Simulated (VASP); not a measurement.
# In3Ge (Fm-3m) in VASP: further runs

In3Ge is run at these levels: r2SCAN; tasks: single point.

Program: VASP 6.6.1. These are calculated values, not measurements. Logs are shortened: lines on timing, memory, paths and dates and some standing lists are left out, and cuts for length are marked.

### Step 1. The cell of the first run

Symmetry: Fm-3m, No. 225, cubic system. Conventional cell: a = 7.418 Å, b = 7.418 Å, c = 7.418 Å, α = 90.00°, β = 90.00°, γ = 90.00°. Within 4.2 Å of In (site symmetry -43m) lie 10 In at 3.21 to 3.71 Å and 4 Ge at 3.21 Å. In (site symmetry m-3m) has 8 In at 3.21 Å and 6 Ge at 3.71 Å within 4.2 Å. Within 4.2 Å of Ge (site symmetry m-3m) lie 14 In at 3.21 to 3.71 Å.

### Step 2. Single point, r2SCAN

Contents of POSCAR:

```
In3Ge
1.0
    0.0000000000      3.7090680000      3.7090680000
    3.7090680000      0.0000000000      3.7090680000
    3.7090680000      3.7090680000      0.0000000000
In Ge
3 1
Direct
    0.2500000000      0.2500000000      0.2500000000
    0.7500000000      0.7500000000      0.7500000000
    0.5000000000      0.5000000000      0.5000000000
    0.0000000000      0.0000000000      0.0000000000
```

Contents of INCAR.step1:

```
SYSTEM = In3Ge
PREC     = Accurate       ! precision mode
ENCUT    = 550            ! plane-wave cutoff, eV
ISMEAR   = 0              ! smearing method
SIGMA    = 0.1            ! smearing width, eV
LREAL    = .False.        ! projectors in reciprocal space
LASPH    = .True.         ! aspherical terms in the spheres
NELM     = 120            ! most SCF steps
NBANDS   = 34             ! bands
GGA      = PE             ! functional
ALGO     = Normal         ! electronic algorithm
EDIFF    = 1E-5           ! SCF threshold, eV
LWAVE    = .True.         ! write WAVECAR
LCHARG   = .False.        ! write CHGCAR
GGA_COMPAT= .False.
```

Contents of INCAR.step2:

```
SYSTEM = In3Ge
PREC     = Accurate       ! precision mode
ENCUT    = 550            ! plane-wave cutoff, eV
EDIFF    = 1E-6           ! SCF threshold, eV
ISMEAR   = 0              ! smearing method
SIGMA    = 0.1            ! smearing width, eV
LREAL    = .False.        ! projectors in reciprocal space
LASPH    = .True.         ! aspherical terms in the spheres
NELM     = 120            ! most SCF steps
ALGO     = Normal         ! electronic algorithm
ISIF     = 2              ! what is computed and relaxed
LWAVE    = .False.        ! write WAVECAR
LCHARG   = .True.         ! write CHGCAR
METAGGA  = R2SCAN         ! meta-GGA
LMIXTAU  = .True.       
LELF     = .True.         ! ELF
LVHAR    = .True.       
NBANDS   = 34             ! bands
ISTART   = 1            
GGA_COMPAT= .False.
```

Contents of KPOINTS:

```
regular mesh
0
Gamma
  5 5 5
  0 0 0
```

Potentials or basis: VASP PAW PBE potentials, release 64 (In_d, Ge_d).

Command:

```sh
$ cat potpaw_PBE.64/In_d/POTCAR potpaw_PBE.64/Ge_d/POTCAR > POTCAR
$ cp INCAR.step1 INCAR
$ mpirun -np 1 vasp_std > vasp.out
$ cp INCAR.step2 INCAR
$ mpirun -np 1 vasp_std > vasp.out
```

OUTCAR:

```text
SYSTEM = In3Ge
   PREC = Accurate
   ENCUT = 550
   EDIFF = 1E-6
   ISMEAR = 0
   LREAL = .False.
   LASPH = .True.
   NELM = 120
   ISIF = 2
   METAGGA = R2SCAN
   ISTART = 1

 ion  position               nearest neighbor table
   1  0.250  0.250  0.250-   4 3.21   4 3.21   4 3.21   3 3.21   3 3.21   3 3.21   4 3.21   3 3.21
                             2 3.71   2 3.71   2 3.71   2 3.71   2 3.71   2 3.71
   2  0.750  0.750  0.750-   3 3.21   3 3.21   3 3.21   4 3.21   4 3.21   4 3.21   4 3.21   3 3.21
                             1 3.71   1 3.71   1 3.71   1 3.71   1 3.71   1 3.71
   3  0.500  0.500  0.500-   1 3.21   1 3.21   1 3.21   2 3.21   2 3.21   2 3.21   2 3.21   1 3.21

   4  0.000  0.000  0.000-   2 3.21   2 3.21   2 3.21   1 3.21   1 3.21   1 3.21   2 3.21   1 3.21

  LATTYP: Found a face centered cubic cell.
 ALAT       =     7.4181360000

  Lattice vectors:

 A1 = (   0.0000000000,   3.7090680000,   3.7090680000)
 A2 = (   3.7090680000,   0.0000000000,   3.7090680000)
 A3 = (   3.7090680000,   3.7090680000,   0.0000000000)

Analysis of symmetry for initial positions (statically):
=====================================================================
 Subroutine PRICEL returns:
 Original cell was already a primitive cell.

 Routine SETGRP: Setting up the symmetry group for a
 face centered cubic supercell.

 Subroutine GETGRP returns: Found 48 space group operations
 (whereof 48 operations were pure point group operations)
 out of a pool of 48 trial point group operations.

The static configuration has the point symmetry O_h .

Analysis of symmetry for dynamics (positions and initial velocities):
=====================================================================
 Subroutine PRICEL returns:
 Original cell was already a primitive cell.

 Routine SETGRP: Setting up the symmetry group for a
 face centered cubic supercell.

 Subroutine GETGRP returns: Found 48 space group operations
 (whereof 48 operations were pure point group operations)
 out of a pool of 48 trial point group operations.

The dynamic configuration has the point symmetry O_h .

 Subroutine INISYM returns: Found 48 space group operations
 (whereof 48 operations are pure point group operations),
 and found     1 'primitive' translations

----------------------------------------------------------------------------------------

                                     Primitive cell

[... 77 lines left out ...]
   ENCUT  =  550.0 eV  40.42 Ry    6.36 a.u.  10.03 10.03 10.03*2*pi/ulx,y,z
   NELM   =    120;   NELMIN=  2; NELMDL=  0     # of ELM steps
   EDIFF  = 0.1E-05   stopping-criterion for ELM
   LREAL  =      F    real-space projection
   EDIFFG = 0.1E-04   stopping-criterion for IOM
   NSW    =      0    number of steps for IOM
   IBRION =     -1    ionic relax: 0-MD 1-quasi-New 2-CG
   NFREE  =      0    steps in history (QN), initial steepest desc. (CG)
   ISIF   =      2    stress and relaxation
   ISYM   =      2    0-nonsym 1-usesym 2-fastsym
   POTIM  = 0.5000    time-step for ionic-motion
   TEBEG  =    0.0;   TEEND  =   0.0 temperature during run
   PSTRESS=    0.0 pullay stress
   NELECT =      53.0000    total number of electrons
   NUPDOWN=      -1.0000    fix difference up-down
   EMIN   =  10.00;   EMAX   =-10.00  energy-range for DOS
   EFERMI =   0.00;   METHOD = LEGACY
   ISMEAR =     0;   SIGMA  =   0.10  broadening in eV -4-tet -1-fermi 0-gaus
   EFERMI_NEDOS =   21; number of points for ismear=-14 and -15
   IALGO  =     38    algorithm
   IMIX   =      4    mixing-type and parameters
     AMIX     =   0.40;   BMIX     =  1.00
     AMIX_MAG =   1.60;   BMIX_MAG =  1.00
  volume/ion in A,a.u.               =      25.51       172.17
  Fermi-wavevector in a.u.,A,eV,Ry     =   1.315907  2.486704 23.560015  1.731612
  Thomas-Fermi vector in A             =   2.446057
   LORBIT       =      0    0 simple, 1 ext, 2 COOP (PROOUT), +10 PAW based schemes
   METAGGA = R2SCAN    functional components
   LHFCALC =     F    Hartree Fock is set to
   AEXX    =    0.0000 exact exchange contribution
   IVDW    =     0    specifies the selected vdW correction
   LEPSILON=     F    determine dielectric tensor
   LRPA    =     F    only Hartree local field effects (RPA)
 non-spin polarized calculation
 Gauss-broadening in eV      SIGMA  =   0.10
  energy-cutoff  :      550.00
  volume of cell :      102.05
 maximum number of plane-waves:      3002
   NGX = 21   NGY = 21   NGZ = 21

 number of electron      53.0000024 magnetization

 Free energy of the ion-electron system (eV)
  ---------------------------------------------------
  ext. energy  EPLUGINS =         0.00000000
  ---------------------------------------------------
  free energy    TOTEN  =       -80.95960092 eV

  energy without entropy =      -80.95467210  energy(sigma->0) =      -80.95713651

 E-fermi :   6.6776     XC(G=0): -11.0722

 val. band max:        6.2902407013   @ k =  -0.2000   0.2000   0.0000
 cond. band min:       6.7666929869   @ k =   0.4000   0.2000   0.0000
 fundamental gap:      0.4764522856
 Fermi energy:         6.6775961813

 k-point     1 :       0.0000    0.0000    0.0000
  band No.  band energies     occupation
      1     -18.5908      2.00000
      2     -18.5908      2.00000
      3     -18.5908      2.00000
      4     -18.5863      2.00000
      5     -18.5863      2.00000
      6      -8.4955      2.00000
[... 359 lines left out ...]
     33      12.6579      0.00000
     34      13.6413      0.00000

------------------------ aborting loop because EDIFF is reached ----------------------------------------

  FORCE on cell =-STRESS in cart. coord.  units (eV):
  Direction    XX          YY          ZZ          XY          YZ          ZX
  --------------------------------------------------------------------------------------
  -------------------------------------------------------------------------------------
  Total       -0.7514437     -0.7514437     -0.7514437     -0.0000000      0.0000000      0.0000000
  in kB      -11.7973003    -11.7973003    -11.7973003     -0.0000000      0.0000000      0.0000000
  external PRESSURE =     -11.7973003 kB  Pullay stress =       0.0000000 kB

 VOLUME and BASIS-vectors are now :
 -----------------------------------------------------------------------------
  energy-cutoff  :      550.00
  volume of cell :      102.05
      direct lattice vectors                 reciprocal lattice vectors
     0.000000000  3.709068000  3.709068000    -0.134804754  0.134804754  0.134804754
     3.709068000  0.000000000  3.709068000     0.134804754 -0.134804754  0.134804754
     3.709068000  3.709068000  0.000000000     0.134804754  0.134804754 -0.134804754

 POSITION                                       TOTAL-FORCE (eV/Angst)
 -----------------------------------------------------------------------------------
      1.85453      1.85453      1.85453        -0.000000     -0.000000      0.000000
      5.56360      5.56360      5.56360         0.000000      0.000000      0.000000
      3.70907      3.70907      3.70907        -0.000000     -0.000000     -0.000000
      0.00000      0.00000      0.00000        -0.000000     -0.000000     -0.000000
 -----------------------------------------------------------------------------------
    total drift:                               -0.000000      0.000000      0.000000

  FREE ENERGIE OF THE ION-ELECTRON SYSTEM (eV)
  ---------------------------------------------------
  free  energy   TOTEN  =       -80.9596009210 eV

  energy  without entropy=      -80.9546720995  energy(sigma->0) =      -80.95713651
```

OUTCAR.step1:

```text
SYSTEM = In3Ge
   PREC = Accurate
   ENCUT = 550
   ISMEAR = 0
   LREAL = .False.
   LASPH = .True.
[... 584 lines left out ...]
      5.56360      5.56360      5.56360        -0.000000      0.000000     -0.000000
      3.70907      3.70907      3.70907        -0.000000     -0.000000      0.000000
      0.00000      0.00000      0.00000        -0.000000     -0.000000      0.000000
 -----------------------------------------------------------------------------------
    total drift:                               -0.000000      0.000000      0.000000

  FREE ENERGIE OF THE ION-ELECTRON SYSTEM (eV)
  ---------------------------------------------------
  free  energy   TOTEN  =       -11.8306908222 eV

  energy  without entropy=      -11.8257560808  energy(sigma->0) =      -11.82822345
```

It took 2.7 min on 1 thread of AMD EPYC 7R13, shared host; peak memory 0.23 GiB.

What came out:

```
Free energy            : -80.9596 eV
Pressure               : -1.2 GPa
Band gap on the k mesh : zero (an odd number of electrons rules out a gap without spin polarisation)
```

Caveat: the PAW data sets were made with another functional, which shifts forces and pressure a little; spin-orbit coupling is left out, which moves the levels of the heavy elements.

### Step 3. Single point, r2SCAN

POSCAR is that of step 2.

Contents of INCAR.step1:

```
PREC     = Accurate       # precision mode
ENCUT    = 550            # plane-wave cutoff, eV
ISMEAR   = 0              # smearing method
SIGMA    = 0.1            # smearing width, eV
LREAL    = F              # projectors in reciprocal space
LASPH    = T              # aspherical terms in the spheres
NELM     = 120            # most SCF steps
NBANDS   = 34             # bands
GGA      = PE             # functional
ALGO     = Normal         # electronic algorithm
EDIFF    = 1E-5           # SCF threshold, eV
LWAVE    = T              # write WAVECAR
LCHARG   = F              # write CHGCAR
GGA_COMPAT= F
```

Contents of INCAR.step2:

```
PREC     = Accurate       # precision mode
ENCUT    = 550            # plane-wave cutoff, eV
EDIFF    = 1E-6           # SCF threshold, eV
ISMEAR   = 0              # smearing method
SIGMA    = 0.1            # smearing width, eV
LREAL    = F              # projectors in reciprocal space
LASPH    = T              # aspherical terms in the spheres
NELM     = 120            # most SCF steps
ALGO     = Normal         # electronic algorithm
ISIF     = 2              # what is computed and relaxed
LWAVE    = F              # write WAVECAR
LCHARG   = T              # write CHGCAR
METAGGA  = R2SCAN         # meta-GGA
LMIXTAU  = T            
LELF     = T              # ELF
LVHAR    = T            
NBANDS   = 34             # bands
ISTART   = 1            
GGA_COMPAT= F
```

Contents of KPOINTS:

```
Automatic mesh
0
Gamma
  7 7 7
```

Potentials or basis: VASP PAW PBE potentials, release 64 (In_d, Ge_d).

Command:

```sh
$ cat potpaw_PBE.64/In_d/POTCAR potpaw_PBE.64/Ge_d/POTCAR > POTCAR
$ cp INCAR.step1 INCAR
$ mpirun -np 1 vasp_std > vasp.out
$ cp INCAR.step2 INCAR
$ mpirun -np 1 vasp_std > vasp.out
```

Run time: 4.8 min. Hardware: 1 thread of AMD EPYC 7R13, shared host; peak memory 0.26 GiB.

Results (log left out):

* Free energy: -80.7581 eV
* Pressure: -1.7 GPa
* Band gap on the k mesh: zero (an odd number of electrons rules out a gap without spin polarisation)

Levels at points of the mesh, in eV from the Fermi level:
| k point | band 22 | band 23 | band 24 | band 25 | band 26 | band 27 | band 28 | band 29 | band 30 | band 31 |
| --- | --- | --- | --- | --- | --- | --- | --- | --- | --- | --- |
| (0.00, 0.00, 0.00) | -5.06 | -2.09 | -0.91 | -0.91 | -0.91 | 0.01 | 0.01 | 0.01 | 0.63 | 1.05 |

Caveat: the PAW data sets were made with another functional, which shifts forces and pressure a little; spin-orbit coupling is left out, which moves the levels of the heavy elements.

The gap in the log of VASP goes by the Fermi energy; the results here count the filled bands.